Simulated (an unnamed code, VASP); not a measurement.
# Cross-check of CdS (Greenockite) between VASP and the unnamed code, part 3 of 3

Wanted: the spread between two codes on one cell, functional and k mesh. The cell is taken from a series of runs on this material, whose earlier steps may have relaxed, scaled, displaced or heated it; both programs get it as it stands.

VASP 6.6.1 and the unnamed code.

So far: The starting structure; VASP: zone-centre phonons, PBE.

## (3) the unnamed code: zone-centre phonons, PBE

Level of this step: the unnamed code beside VASP: Kohn-Sham DFT, plane waves, PBE (unnamed code).

The unnamed code runs on its PAW soft_1 files.

The same cell, functional and mesh now go to the unnamed code, which takes its cutoff from its data sets.

input.yaml reads:

```yaml
crystal:
  lattice:
    - [4.1105128216, 0.0, 0.0]
    - [-2.0552564108, 3.5598085261, 0.0]
    - [0.0, 0.0, 6.6923160086]
  atoms:
    - { symbol: S, position: [0.3333333333, 0.6666666667, 0.3756771735] }
    - { symbol: S, position: [0.6666666667, 0.3333333333, 0.8756771735] }
    - { symbol: Cd, position: [0.3333333333, 0.6666666667, -0.0006771735] }
    - { symbol: Cd, position: [0.6666666667, 0.3333333333, 0.4993228265] }
kpoints:
  mp_grid: { grid: [15, 15, 8] }
hamiltonian:
  xc: pbe
  pseudopotentials: { kind: paw, paw: { folder: soft_1 } }
scf:
  occupations: { method: fixed }
output:
  eigenvalues: true
phonons:
  method: dfpt
  dielectric: true
  rigid_motions: translations
```

Command:

```bash
$ dft run input.yaml --threads 4 --pin off --max-ram 16384MiB --backend cpu --events-out ev --progress --plain --runs-dir out
```

Numbers of over 12 decimals in the logs are rounded to 6 here.

The program printed:

```text
Engine: dft, x86_64-unknown-linux-gnu
Pseudopotentials: kind: paw
Pseudopotential: S, paw, valence charge 6, recommended cutoff 420 eV (normal), soft_1/S.paw
Pseudopotential: Cd, paw, valence charge 20, recommended cutoff 420 eV (normal), soft_1/Cd.paw
Functional definition: PBE
  parameter kappa = 0.804
  parameter beta = 0.066725
  exchange = pbe_x(kappa = kappa, mu = beta*pi^2/3)
  correlation = pbe_c(beta = beta)
Crystal: 4 atoms, lattice volume = 97.926 Å³
Basis set: ecut = 420 eV, 1919 PW (Γ), exchange–correlation on 60×60×96 points (8 copies of the dense FFT grid, shifted against one another)
Bands: 32, of which v1, the nominal top of the filled ones, is band 26 counted from 1 (25 counted from 0)
Symmetry: 12 space group operations
k-points: 488 of 1800 (irreducible under 2 space group operations, time reversal used)
Non-local potential: S, projectors of the file, l = 0: 2, l = 1: 2, l = 2: 1
Non-local potential: Cd, projectors of the file, l = 0: 3, l = 1: 2, l = 2: 2, l = 3: 1
PAW form: soft (Blöchl's): semilocal exchange-correlation on the pseudo side does not see the compensation charge
PAW one-centre angular grid: S, 110 points (default); XC on 64 Gauss nodes
PAW one-centre angular grid: Cd, 590 points (default); XC on 64 Gauss nodes
Initial density: superposition of atomic densities (chi_scale 0.1, normalization cell, long waves kept (reshape's long-wave potential 0.00 eV rms))
Initial wavefunctions: pseudopotential atomic-orbital guess
Functional: x = pbe(κ = 0.804, μ = 0.219515), c = pbe(β = 0.066725)
SCF iter   1: F=—  HF=-18315.889666 eV  |F-HF|=—  |Δ(HF+E_count)|=         —  Δρ=2.86e-2  dr2=7.10e-1  ethr=3.10e-3  ⟨swp⟩=5.0  Hψ=55175  notcnv=0  defer=1906
preconditioner: auto → Resta (q_TF=auto, 2.455 Å⁻¹)  ε∞=4.5  [insulator: Δε(μ)=1.471 eV  Ē_g=11.961 eV  n_scr=22 (ndim 8)  ℏωp=22.5 eV  f_vac=0.067  ε∞_Penn≈4.5]
SCF iter   2: F=—  HF=-18315.741288 eV  |F-HF|=—  |Δ(HF+E_count)|=   1.48e-1  Δρ=1.39e-2  dr2=1.67e-1  ethr=1.37e-3  ⟨swp⟩=3.0  Hψ=28781  notcnv=0  defer=1948
SCF iter   3: F=—  HF=-18315.731103 eV  |F-HF|=—  |Δ(HF+E_count)|=   1.02e-2  Δρ=4.66e-3  dr2=2.01e-2  ethr=3.20e-4  ⟨swp⟩=2.0  Hψ=18483  notcnv=0  defer=1950
SCF iter   4: F=—  HF=-18315.733695 eV  |F-HF|=—  |Δ(HF+E_count)|=   2.59e-3  Δρ=1.07e-3  dr2=1.52e-3  ethr=3.86e-5  ⟨swp⟩=2.0  Hψ=23094  notcnv=0  defer=1950
SCF iter   5: F=—  HF=-18315.735317 eV  |F-HF|=—  |Δ(HF+E_count)|=   1.62e-3  Δρ=4.26e-4  dr2=2.32e-4  ethr=2.92e-6  ⟨swp⟩=2.6  Hψ=24412  notcnv=0  defer=1950
SCF iter   6: F=—  HF=-18315.735830 eV  |F-HF|=—  |Δ(HF+E_count)|=   5.13e-4  Δρ=8.15e-5  dr2=6.22e-6  ethr=4.46e-7  ⟨swp⟩=2.0  Hψ=24540  notcnv=0  defer=1950
SCF iter   7: F=—  HF=-18315.735856 eV  |F-HF|=—  |Δ(HF+E_count)|=   2.64e-5  Δρ=1.34e-5  dr2=2.42e-7  ethr=1.20e-8  ⟨swp⟩=2.0  Hψ=23671  notcnv=0  defer=1530
SCF iter   8: F=—  HF=-18315.735860 eV  |F-HF|=—  |Δ(HF+E_count)|=   3.73e-6  Δρ=3.07e-6  dr2=1.32e-8  ethr=4.65e-10  ⟨swp⟩=2.0  Hψ=24400  notcnv=0  defer=854
SCF iter   9: F=—  HF=-18315.735860 eV  |F-HF|=—  |Δ(HF+E_count)|=   3.00e-8  Δρ=6.50e-7  dr2=4.74e-10  ethr=2.53e-11  ⟨swp⟩=2.0  Hψ=23510  notcnv=0  defer=854
SCF iter  10: F=-18315.735860 eV  HF=-18315.735860 eV  |F-HF|=5.82e-11  |Δ(HF+E_count)|=  9.82e-10  Δρ=1.54e-7  dr2=2.37e-11  ethr=1.00e-12  ⟨swp⟩=15.0  Hψ=112184  notcnv=0
SCF 1 converged in 10 iterations: F = -18315.735860 eV  dr2 = 2.37e-11
  greatest PAW one-centre occupation: 1.000 electrons in one spin orbital (limit 2), on the Cd atom at site 3 (counted from 0), in its partial waves of l = 0
NSCF: frozen V_eff on 4 k-points
DFPT response loops at Γ: preconditioner auto → Resta (q_TF=auto, 2.455 Å⁻¹)  ε∞=6.9 (no band partly filled); β = 1.00, the filter's whole step (`scf.mixing.beta` (0.50) is not read by the response loops at its default; to damp them type it under 1.00, their step now; it binds the ground state too); Broyden in place of MSR1
── the response to a field inside a basis, on 16×16×8 k-points: an SCF that follows is theirs, and a resumed run solves both again ──
Bands: 27, of which v1, the nominal top of the filled ones, is band 26 counted from 1 (25 counted from 0)
k-points: 288 of 2048 (irreducible under 4 space group operations, time reversal used)
Initial density: handed on by an earlier stage of this run
Initial wavefunctions: pseudopotential atomic-orbital guess (no wavefunctions were taken with the density)
Eigensolver: Dense (288 Hₖ)
SCF iter   1: F=—  HF=-18315.716299 eV  |F-HF|=—  |Δ(HF+E_count)|=         —  Δρ=1.88e-4  dr2=5.54e-6  ethr=1.00e-1
preconditioner: auto → Resta (q_TF=auto, 2.455 Å⁻¹)  ε∞=6.3  [insulator: Δε(μ)=1.435 eV  Ē_g=9.739 eV  n_scr=22 (ndim 8)  ℏωp=22.5 eV  f_vac=0.121  ε∞_Penn≈6.3]
SCF iter   2: F=—  HF=-18315.716305 eV  |F-HF|=—  |Δ(HF+E_count)|=   5.66e-6  Δρ=9.80e-5  dr2=2.16e-6  ethr=1.07e-8
SCF iter   3: F=—  HF=-18315.716307 eV  |F-HF|=—  |Δ(HF+E_count)|=   2.81e-6  Δρ=2.39e-5  dr2=1.31e-7  ethr=4.16e-9
SCF iter   4: F=-18315.716308 eV  HF=-18315.716308 eV  |F-HF|=1.36e-8  |Δ(HF+E_count)|=   1.36e-7  Δρ=2.85e-6  dr2=1.16e-8  ethr=2.52e-10
SCF 1 converged in 4 iterations: F = -18315.716308 eV  dr2 = 1.16e-8
  greatest PAW one-centre occupation: 1.000 electrons in one spin orbital (limit 2), on the Cd atom at site 2 (counted from 0), in its partial waves of l = 0
DFPT response loops at Γ: preconditioner auto → Resta (q_TF=auto, 2.455 Å⁻¹)  ε∞=6.5 (no band partly filled); β = 1.00, the filter's whole step (`scf.mixing.beta` (0.50) is not read by the response loops at its default; to damp them type it under 1.00, their step now; it binds the ground state too); Broyden in place of MSR1
WARN: field response: ε∞ stands inside a basis, on 16×16×8 points; the force constants stand on the 15×15×8 k-mesh, whose period is 13.25 times the interband length at k = (0.0000, 0.0000, 0.0000), direct gap 1.254 eV, under 14: take them and everything formed from them as unconverged, and compare with a denser kpoints.mp_grid
SCF converged after 10 iterations
Free energy (F): -18315.735860 eV
Harris-Foulkes:  -18315.735860 eV  (|F-HF|=5.82e-11)
Internal energy: -18315.735860 eV  (E = F + TS)
E sigma→0 (E₀):  -18315.735860 eV
Fermi energy:    7.096705 eV
--- Per-component energies (eV) ---
  E_band       = -1005.308425
  E_kinetic    = 1093.483330
  E_local      = -8048.324562  (includes V_loc(G=0)·N_el)
  E_nonlocal   = 309.085148
  E_hartree    = 3665.758025
  E_xc         = -491.976616
  E_vxc        = -558.906347  (∫ρ·V_xc dr)
  E_paw        = -9414.848360  (= ΣΔE_a)
  E_vpaw       = -1132.162929  (= ΣTr[D̂ρ^β])
  E_aug_tail   = 0.000677  (compensation charges beyond the density's cutoff)
  E_ewald      = -5428.913502
  E_smearing   = -0.000000  (= −TS)
  E_closure    = -0.000000  (closes the sum)
  Σ components = -18315.735860   (vs F -18315.735860, Δ=0.00e0)
--- Band table (eV; the first three rows and the last of 488) ---
  k-point 0: bands = [... 22 lower, 6.3193, 7.0460, 7.0967, 7.0967, 8.3503, 9.9189, 13.5635, 13.5635, ... 2 higher]
  k-point 1: bands = [... 22 lower, 6.3469, 6.7002, 7.0649, 7.0649, 8.6738, 9.9406, 13.5785, 13.5785, ... 2 higher]
  k-point 2: bands = [... 22 lower, 6.4265, 6.4265, 6.9756, 6.9756, 9.2357, 9.9952, 13.3736, 13.6321, ... 2 higher]
  k-point 487: bands = [... 22 lower, 4.5875, 4.7405, 5.8427, 6.0241, 11.3018, 12.0105, 12.3580, 13.1198, ... 2 higher]
--- Phonons (Γ-DFPT): 4 representative perturbations + reference, on 488 of 1800 k-points (Σ response iterations 14) ---
  k mesh reduced under 2 symmetry operations, with k and −k counted as one. Each operation leaves every solved perturbation unchanged. A smaller set is not considered because the run solves the response to a homogeneous field
  ASR residual: 1.701e-5 → 0.000e0 eV/Å²; symmetrization residual: 9.127e-6 eV/Å²
  ASR residual per site (eV/Å²): 1.70e-5 1.70e-5 1.60e-6 1.60e-6
  Γ frequencies (cm⁻¹): 0.00 0.00 0.00 36.22 36.22 135.62 237.98 245.14 245.14 259.24 259.24 305.81
  ε∞ (high-frequency dielectric tensor):
        5.964198    -0.000000    -0.000000
        0.000000     5.964198     0.000000
        0.000000     0.000000     6.055717
  ε⁰ (static dielectric tensor: ions relaxed, cell fixed):
        8.926961     0.000000     0.000000
        0.000000     8.926961    -0.000000
        0.000000    -0.000000     9.472665
  ε⁰ − ε∞ (ionic part):
        2.962762     0.000000     0.000000
        0.000000     2.962762    -0.000000
        0.000000    -0.000000     3.416948
  softest optical mode at Γ: 36.22 cm⁻¹; the repairs (sum rule, projections) moved no ω² at Γ by more than (1.04 cm⁻¹)²
  Born effective charges Z* (e; rows j = field, columns β = displacement):
    site 0:
        -2.10227   -0.00000   -0.00000
         0.00000   -2.10227    0.00000
        -0.00000   -0.00000   -2.19170
    site 1:
        -2.10227    0.00000    0.00000
         0.00000   -2.10227   -0.00000
         0.00000    0.00000   -2.19170
    site 2:
         2.10227    0.00000   -0.00000
        -0.00000    2.10227    0.00000
        -0.00000    0.00000    2.19170
    site 3:
         2.10227    0.00000    0.00000
        -0.00000    2.10227    0.00000
         0.00000    0.00000    2.19170
  Z* charge neutrality: 2.403e-3 e pre-enforcement
  solved inside a basis spanned on kpoints, on 16×16×8 k-points, its susceptibility summed on 20×20×12: ε∞ is read to err by 1.8e-2, Z* by 2.2e-2 e (field_mesh: kpoints solves on kpoints); Z* is corrected for what the basis lacks
  optical modes at Γ without the LO–TO term, one row a degenerate level:
      ω (cm⁻¹)  modes    IR ((D/Å)²/amu)
         36.22      2             0.0000
        135.62      1             0.0000
        237.98      1             8.8851
[...]
optical modes at Γ + LO–TO along q̂ = [1.0000, 0.0000, 0.0000]:
      ω (cm⁻¹)  modes    IR ((D/Å)²/amu)
[...]
optical modes at Γ + LO–TO along q̂ = [0.0000, 1.0000, 0.0000]:
      ω (cm⁻¹)  modes    IR ((D/Å)²/amu)
[...]
299.91      1             8.1747
        305.81      1             0.0000
  optical modes at Γ + LO–TO along q̂ = [0.0000, 0.0000, 1.0000]:
      ω (cm⁻¹)  modes    IR ((D/Å)²/amu)
         36.22      2             0.0000
        135.62      1             0.0000
        245.14      2            16.3495
        259.24      2             0.0000
        297.64      1             8.8851
        305.81      1             0.0000
```

Run time: 5.9 min. Hardware: 4 threads of Intel Xeon Platinum 8259CL at 2.50GHz (Skylake/Cascade Lake), shared host; peak memory 5.4 GiB.

Reading the cycles: dr2 is the Hartree energy of the density residual (eV), the measure of convergence; HF is the Harris–Foulkes estimate of the energy, which meets the free energy F at convergence.

## (4) Side by side

Known differences besides the potentials themselves: fixed occupations in the unnamed code, narrow Gaussian smearing in VASP; VASP's response is taken on the typed mesh, the unnamed code refines its own for the field response alone; the data sets hold 52 valence electrons in the unnamed code (on its PAW soft_1 files) and 36 in VASP; the cutoff is 420 eV in the unnamed code and 500 eV in VASP. Total energies have different zeros and are not compared.

Compared:

```tsv
quantity	unnamed code	VASP	difference
ε∞ xx	5.96	5.95	+0.26 %
ε∞ yy	5.96	5.95	+0.26 %
ε∞ zz	6.06	6.04	+0.22 %
Born charge of S1 (mean of the diagonal) (e)	-2.13	-2.14	+0.01
Born charge of Cd3 (mean of the diagonal) (e)	2.13	2.14	-0.01
optical mode 1 to 2 (cm⁻¹)	36.2	36.2	+0.1
optical mode 3 (cm⁻¹)	135.6	136.6	-0.70 %
optical mode 4 (cm⁻¹)	238.0	241.1	-1.30 %
optical mode 5 to 6 (cm⁻¹)	245.1	248.3	-1.29 %
optical mode 7 to 8 (cm⁻¹)	259.2	262.4	-1.20 %
optical mode 9 (cm⁻¹)	305.8	308.4	-0.83 %
```

Modes are paired by rising frequency, not by their patterns, so a pair may set unlike modes beside each other; they are those without the splitting of longitudinal modes.

## (5) Results

```
r.m.s. difference of the optical zone-centre modes, each program's sorted by frequency (zone-centre phonons, PBE) : 2.5 cm⁻¹
difference in optical mode 4 (zone-centre phonons, PBE)                                                           : -1.3 %
```

What this shows: The r.m.s. difference of the optical zone-centre modes, each program's sorted by frequency is 2.5 cm⁻¹ (zone-centre phonons, PBE). The data sets hold unlike numbers of valence electrons (52 in the unnamed code and 36 in VASP), so part of the differences may come from the potentials. Among the rows given in per cent, the largest difference of the zone-centre phonons, PBE pair is in optical mode 4, -1.3 %. How closely two codes agree says nothing of how well the functional describes the real material.

[Lines on the potential files, build, host, timing and source positions are cut from VASP's logs without a mark.]

[Logs are printed without paths, hosts, clocks, repeated set-up lines and the standing remarks that a program may print on its own settings, such as how far it seeks lower states.]

[Hosts, paths, dates, database ids (printed as entryN), source tags and the programs' standing remarks are cut or masked in the printed files.]

[VASP runs that did not converge can be left out without a line of their own.]
